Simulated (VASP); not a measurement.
# Ba (Im-3m) in VASP: single point with B3LYP

Aim: the single point of Ba with B3LYP.

All numbers are computed with VASP 6.6.1; they aren't measurements. Logs are shortened: lines on timing, memory, paths and dates and some standing lists are left out, and cuts for length are marked.

## (1) The cell of the first run

It takes space group Im-3m (No. 229, cubic). Conventional cell: a = 4.877 Å, b = 4.877 Å, c = 4.877 Å, α = 90.00°, β = 90.00°, γ = 90.00°. Within 5.5 Å of Ba (site symmetry m-3m) lie 14 Ba at 4.22 to 4.88 Å.

## (2) Single point, B3LYP

POSCAR reads:

```
Ba
1.0
   -2.4385891378      2.4385891378      2.4385891378
    2.4385891378     -2.4385891378      2.4385891378
    2.4385891378      2.4385891378     -2.4385891378
Ba
1
Direct
    0.0000000000      0.0000000000      0.0000000000
```

INCAR.step1 reads:

```
SYSTEM = Ba
  PREC = Accurate
  ENCUT = 520
  EDIFF = 1E-5
  ISMEAR = -1
  SIGMA = 0.05
  LREAL = .False.
  LASPH = .True.
  NELM = 60
  ALGO = Normal
  ISIF = 2
  LWAVE = .True.
  LCHARG = .False.
  NBANDS = 11
  GGA = PE
  LUSENCCL = .False.
```

INCAR.step2 reads:

```
SYSTEM = Ba
  PREC = Accurate
  ENCUT = 520
  EDIFF = 1E-6
  ISMEAR = -1
  SIGMA = 0.05
  LREAL = .False.
  LASPH = .True.
  NELM = 60
  ALGO = Normal
  ISIF = 2
  LWAVE = .False.
  LCHARG = .False.
  GGA = B3
  LHFCALC = .True.
  AEXX = 0.2
  AGGAX = 0.72
  AGGAC = 0.81
  ALDAC = 0.19
  PRECFOCK = Normal
  NBANDS = 11
  ISTART = 1
  LUSENCCL = .False.
```

KPOINTS reads:

```
regular mesh
0
Gamma
  7 7 7
  0 0 0
```

Potentials or basis: VASP PAW PBE potentials, release 64 (Ba_sv).

Command:

```bash
cat potpaw_PBE.64/Ba_sv/POTCAR > POTCAR
cp INCAR.step1 INCAR
mpirun -np 1 vasp_std > vasp.out
cp INCAR.step2 INCAR
mpirun -np 1 vasp_std > vasp.out
```

OUTCAR:

```text
SYSTEM = Ba
   PREC = Accurate
   ENCUT = 520
   EDIFF = 1E-6
   ISMEAR = -1
   LREAL = .False.
   LASPH = .True.
   NELM = 60
   ISIF = 2
   GGA = B3
   LHFCALC = .True.
   AEXX = 0.2
   PRECFOCK = Normal
   ISTART = 1

 ion  position               nearest neighbor table
   1  0.000  0.000  0.000-

  LATTYP: Found a body centered cubic cell.
 ALAT       =     4.8771782756

  Lattice vectors:

 A1 = (  -2.4385891378,   2.4385891378,   2.4385891378)
 A2 = (   2.4385891378,  -2.4385891378,   2.4385891378)
 A3 = (   2.4385891378,   2.4385891378,  -2.4385891378)

Analysis of symmetry for initial positions (statically):
=====================================================================
 Subroutine PRICEL returns:
 Original cell was already a primitive cell.

 Routine SETGRP: Setting up the symmetry group for a
 body centered cubic supercell.

 Subroutine GETGRP returns: Found 48 space group operations
 (whereof 48 operations were pure point group operations)
 out of a pool of 48 trial point group operations.

The static configuration has the point symmetry O_h .

Analysis of symmetry for dynamics (positions and initial velocities):
=====================================================================
 Subroutine PRICEL returns:
 Original cell was already a primitive cell.

 Routine SETGRP: Setting up the symmetry group for a
 body centered cubic supercell.

 Subroutine GETGRP returns: Found 48 space group operations
 (whereof 48 operations were pure point group operations)
 out of a pool of 48 trial point group operations.

The dynamic configuration has the point symmetry O_h .

 Subroutine INISYM returns: Found 48 space group operations
 (whereof 48 operations are pure point group operations),
 and found     1 'primitive' translations

----------------------------------------------------------------------------------------

                                     Primitive cell

  volume of cell :      58.0064

  direct lattice vectors                    reciprocal lattice vectors
    -2.438589138  2.438589138  2.438589138     0.000000000  0.205036589  0.205036589
     2.438589138 -2.438589138  2.438589138     0.205036589  0.000000000  0.205036589
     2.438589138  2.438589138 -2.438589138     0.205036589  0.205036589  0.000000000

  length of vectors
     4.223760285  4.223760285  4.223760285     0.289965526  0.289965526  0.289965526

  position of ions in fractional coordinates (direct lattice)
     0.000000000  0.000000000  0.000000000

  ion indices of the primitive-cell ions
   primitive index   ion index
                 1           1

----------------------------------------------------------------------------------------

 KPOINTS: regular mesh

Automatic generation of k-mesh.
 Grid dimensions read from file:
 generate k-points for:    7    7    7

 Generating k-lattice:

  Cartesian coordinates                     Fractional coordinates (reciprocal lattice)
     0.000000000  0.029290941  0.029290941     0.142857143  0.000000000  0.000000000
     0.029290941  0.000000000  0.029290941     0.000000000  0.142857143  0.000000000
     0.029290941  0.029290941  0.000000000     0.000000000  0.000000000  0.142857143

  Length of vectors
     0.041423647  0.041423647  0.041423647

  Shift w.r.t. Gamma in fractional coordinates (k-lattice)
     0.000000000  0.000000000  0.000000000

 Subroutine IBZKPT returns following result:
 ===========================================

 Found     20 irreducible k-points:

 Following reciprocal coordinates:
            Coordinates               Weight
  0.000000  0.000000  0.000000      1.000000
  0.142857  0.000000  0.000000     12.000000
  0.285714  0.000000  0.000000     12.000000
  0.428571  0.000000  0.000000     12.000000
  0.142857  0.142857  0.000000     24.000000
  0.285714  0.142857  0.000000     48.000000
[... 12 lines left out ...]
 -0.428571 -0.428571  0.285714      8.000000
 -0.428571  0.428571  0.428571      6.000000
   k-points           NKPTS =     20   k-points in BZ     NKDIM =    343   number of bands    NBANDS=     11
   number of dos      NEDOS =    301   number of ions     NIONS =      1
   total plane-waves  NPLWV =  32768
   dimension x,y,z NGX =    32 NGY =   32 NGZ =   32
   dimension x,y,z NGXF=    64 NGYF=   64 NGZF=   64
   ions per type =               1
   NGX,Y,Z   is equivalent  to a cutoff of  12.60, 12.60, 12.60 a.u.
   NGXF,Y,Z  is equivalent  to a cutoff of  25.19, 25.19, 25.19 a.u.
 SYSTEM =  Ba
   PREC   = accura    normal or accurate (medium, high low for compatibility)
   ISTART =      1    job   : 0-new  1-cont  2-samecut
   ICHARG =      0    charge: 1-file 2-atom 10-const
   ISPIN  =      1    spin polarized calculation?
   LNONCOLLINEAR =      F non collinear calculations
   LSORBIT =      F    spin-orbit coupling
   LASPH  =      T    aspherical Exc in radial PAW
   ENCUT  =  520.0 eV  38.22 Ry    6.18 a.u.   7.85  7.85  7.85*2*pi/ulx,y,z
   NELM   =     60;   NELMIN=  2; NELMDL=  0     # of ELM steps
   EDIFF  = 0.1E-05   stopping-criterion for ELM
   LREAL  =      F    real-space projection
   EDIFFG = 0.1E-04   stopping-criterion for IOM
   NSW    =      0    number of steps for IOM
   IBRION =     -1    ionic relax: 0-MD 1-quasi-New 2-CG
   NFREE  =      0    steps in history (QN), initial steepest desc. (CG)
   ISIF   =      2    stress and relaxation
   ISYM   =      3    0-nonsym 1-usesym 2-fastsym
   POTIM  = 0.5000    time-step for ionic-motion
   TEBEG  =    0.0;   TEEND  =   0.0 temperature during run
   PSTRESS=    0.0 pullay stress
   NELECT =      10.0000    total number of electrons
   NUPDOWN=      -1.0000    fix difference up-down
   EMIN   =  10.00;   EMAX   =-10.00  energy-range for DOS
   EFERMI =   0.00;   METHOD = LEGACY
   ISMEAR =    -1;   SIGMA  =   0.05  broadening in eV -4-tet -1-fermi 0-gaus
   EFERMI_NEDOS =   21; number of points for ismear=-14 and -15
   IALGO  =     38    algorithm
   IMIX   =      1    mixing-type and parameters
     AMIX     =   0.40;   BMIX     =  1.00
     AMIX_MAG =   1.60;   BMIX_MAG =  1.00
  volume/ion in A,a.u.               =      58.01       391.45
  Fermi-wavevector in a.u.,A,eV,Ry     =   0.911135  1.721796 11.295115  0.830168
  Thomas-Fermi vector in A             =   2.035379
   LORBIT       =      0    0 simple, 1 ext, 2 COOP (PROOUT), +10 PAW based schemes
   GGA     = B3    functional components
   LHFCALC =     T    Hartree Fock is set to
   PRECFOCK=normal    Normal, Fast or Accurate (Low or Medium for compatibility)
   ENCUT4O =  -1.0   cutoff for four orbital integrals eV
   NKREDX  =     1    reduce k-point grid by
   NKREDY  =     1    reduce k-point grid by
   NKREDZ  =     1    reduce k-point grid by
   AEXX    =    0.2000 exact exchange contribution
   HFSCREEN=    0.0000 screening length (either q_TF or 0.3 A-1)
   HFSCREENC=   0.0000 screening length for correlation (either q_TF or 0.3 A-1)
   ENCUTFOCK=  -1.0 apply spherical cutoff to Coloumb kernel
   IVDW    =     0    specifies the selected vdW correction
   LEPSILON=     F    determine dielectric tensor
   LRPA    =     F    only Hartree local field effects (RPA)
 non-spin polarized calculation
  energy-cutoff  :      520.00
  volume of cell :       58.01
 maximum number of plane-waves:      1573
  NGX = 24; NGY = 24; NGZ = 24

 number of electron      10.0000001 magnetization

 Free energy of the ion-electron system (eV)
  ---------------------------------------------------
  ext. energy  EPLUGINS =         0.00000000
  ---------------------------------------------------
  free energy    TOTEN  =        -1.15741592 eV

  energy without entropy =       -1.15135251  energy(sigma->0) =       -1.15438422

 E-fermi :   2.1959     XC(G=0):  -6.1272

 val. band max:        2.1363032276   @ k =   0.2857   0.2857   0.0000
 cond. band min:       2.3783698342   @ k =  -0.4286   0.4286   0.2857
 fundamental gap:      0.2420666066
 Fermi energy:         2.1958551596

 k-point     1 :       0.0000    0.0000    0.0000
  band No.  band energies     occupation
      1     -28.8478      2.00000
      2     -12.8917      2.00000
      3     -12.8917      2.00000
      4     -12.8917      2.00000
      5      -1.2611      2.00000
      6       4.7506      0.00000
      7       4.7506      0.00000
      8       4.7506      0.00000
      9       6.2715      0.00000
     10       6.2715      0.00000
     11      10.1997      0.00000

 k-point     2 :       0.1429    0.0000    0.0000
  band No.  band energies     occupation
      1     -28.8349      2.00000
      2     -13.0256      2.00000
      3     -12.9303      2.00000
      4     -12.8931      2.00000
      5      -0.7891      2.00000
      6       4.4250      0.00000
      7       4.4962      0.00000
      8       5.1896      0.00000
      9       5.9137      0.00000
     10       6.2526      0.00000
     11      10.6321      0.00000

 k-point     3 :       0.2857    0.0000    0.0000
  band No.  band energies     occupation
      1     -28.8059      2.00000
      2     -13.3053      2.00000
      3     -13.0154      2.00000
      4     -12.8964      2.00000
      5       0.2954      2.00000
      6       3.8260      0.00000
      7       3.8579      0.00000
      8       6.1172      0.00000
      9       6.3908      0.00000
     10       6.4378      0.00000
     11      10.3681      0.00000
[... 211 lines left out ...]
 k-point    19 :      -0.4286   -0.4286    0.2857
  band No.  band energies     occupation
      1     -28.7434      2.00000
      2     -13.3443      2.00000
      3     -13.3443      2.00000
      4     -13.1845      2.00000
      5       1.8095      1.99912
      6       1.8095      1.99912
      7       4.7808      0.00000
      8       6.7716      0.00000
      9       6.7716      0.00000
     10       8.8680      0.00000
     11       9.3793      0.00000

 k-point    20 :      -0.4286    0.4286    0.4286
  band No.  band energies     occupation
      1     -28.7353      2.00000
      2     -13.3310      2.00000
      3     -13.3041      2.00000
      4     -13.3041      2.00000
      5       1.4741      2.00000
      6       1.4802      2.00000
      7       6.6207      0.00000
      8       6.6207      0.00000
      9       7.1304      0.00000
     10       7.7530      0.00000
     11       9.3807      0.00000

------------------------ aborting loop because EDIFF is reached ----------------------------------------

  FORCE on cell =-STRESS in cart. coord.  units (eV):
  Direction    XX          YY          ZZ          XY          YZ          ZX
  --------------------------------------------------------------------------------------
  -------------------------------------------------------------------------------------
  Total        0.7257708      0.7257708      0.7257708     -0.0000000      0.0000000      0.0000000
  in kB       20.0462990     20.0462990     20.0462990     -0.0000000      0.0000000      0.0000000
  external PRESSURE =      20.0462990 kB  Pullay stress =       0.0000000 kB

 VOLUME and BASIS-vectors are now :
 -----------------------------------------------------------------------------
  energy-cutoff  :      520.00
  volume of cell :       58.01
      direct lattice vectors                 reciprocal lattice vectors
    -2.438589138  2.438589138  2.438589138     0.000000000  0.205036589  0.205036589
     2.438589138 -2.438589138  2.438589138     0.205036589  0.000000000  0.205036589
     2.438589138  2.438589138 -2.438589138     0.205036589  0.205036589  0.000000000

 POSITION                                       TOTAL-FORCE (eV/Angst)
 -----------------------------------------------------------------------------------
      0.00000      0.00000      0.00000         0.000000      0.000000     -0.000000
 -----------------------------------------------------------------------------------
    total drift:                                0.000000     -0.000000     -0.000000

  FREE ENERGIE OF THE ION-ELECTRON SYSTEM (eV)
  ---------------------------------------------------
  free  energy   TOTEN  =        -1.1574159191 eV

  energy  without entropy=       -1.1513525124  energy(sigma->0) =       -1.15438422
```

It took 66 min on 1 × NVIDIA H100 80GB with 1 thread of AMD EPYC 7R13 (Zen 3), shared host; peak memory 1.3 GiB.

Results:

```
Free energy            : -1.1574 eV
Pressure               : 2.0 GPa
Band gap on the k mesh : zero (bands 5 and 6 overlap by 1.42 eV)
```

Caveat: the PAW data sets were made with another functional, which shifts forces and pressure a little; spin-orbit coupling is left out, which moves the levels of the heavy elements.

The gap in the log of VASP goes by the Fermi energy; the results here count the filled bands.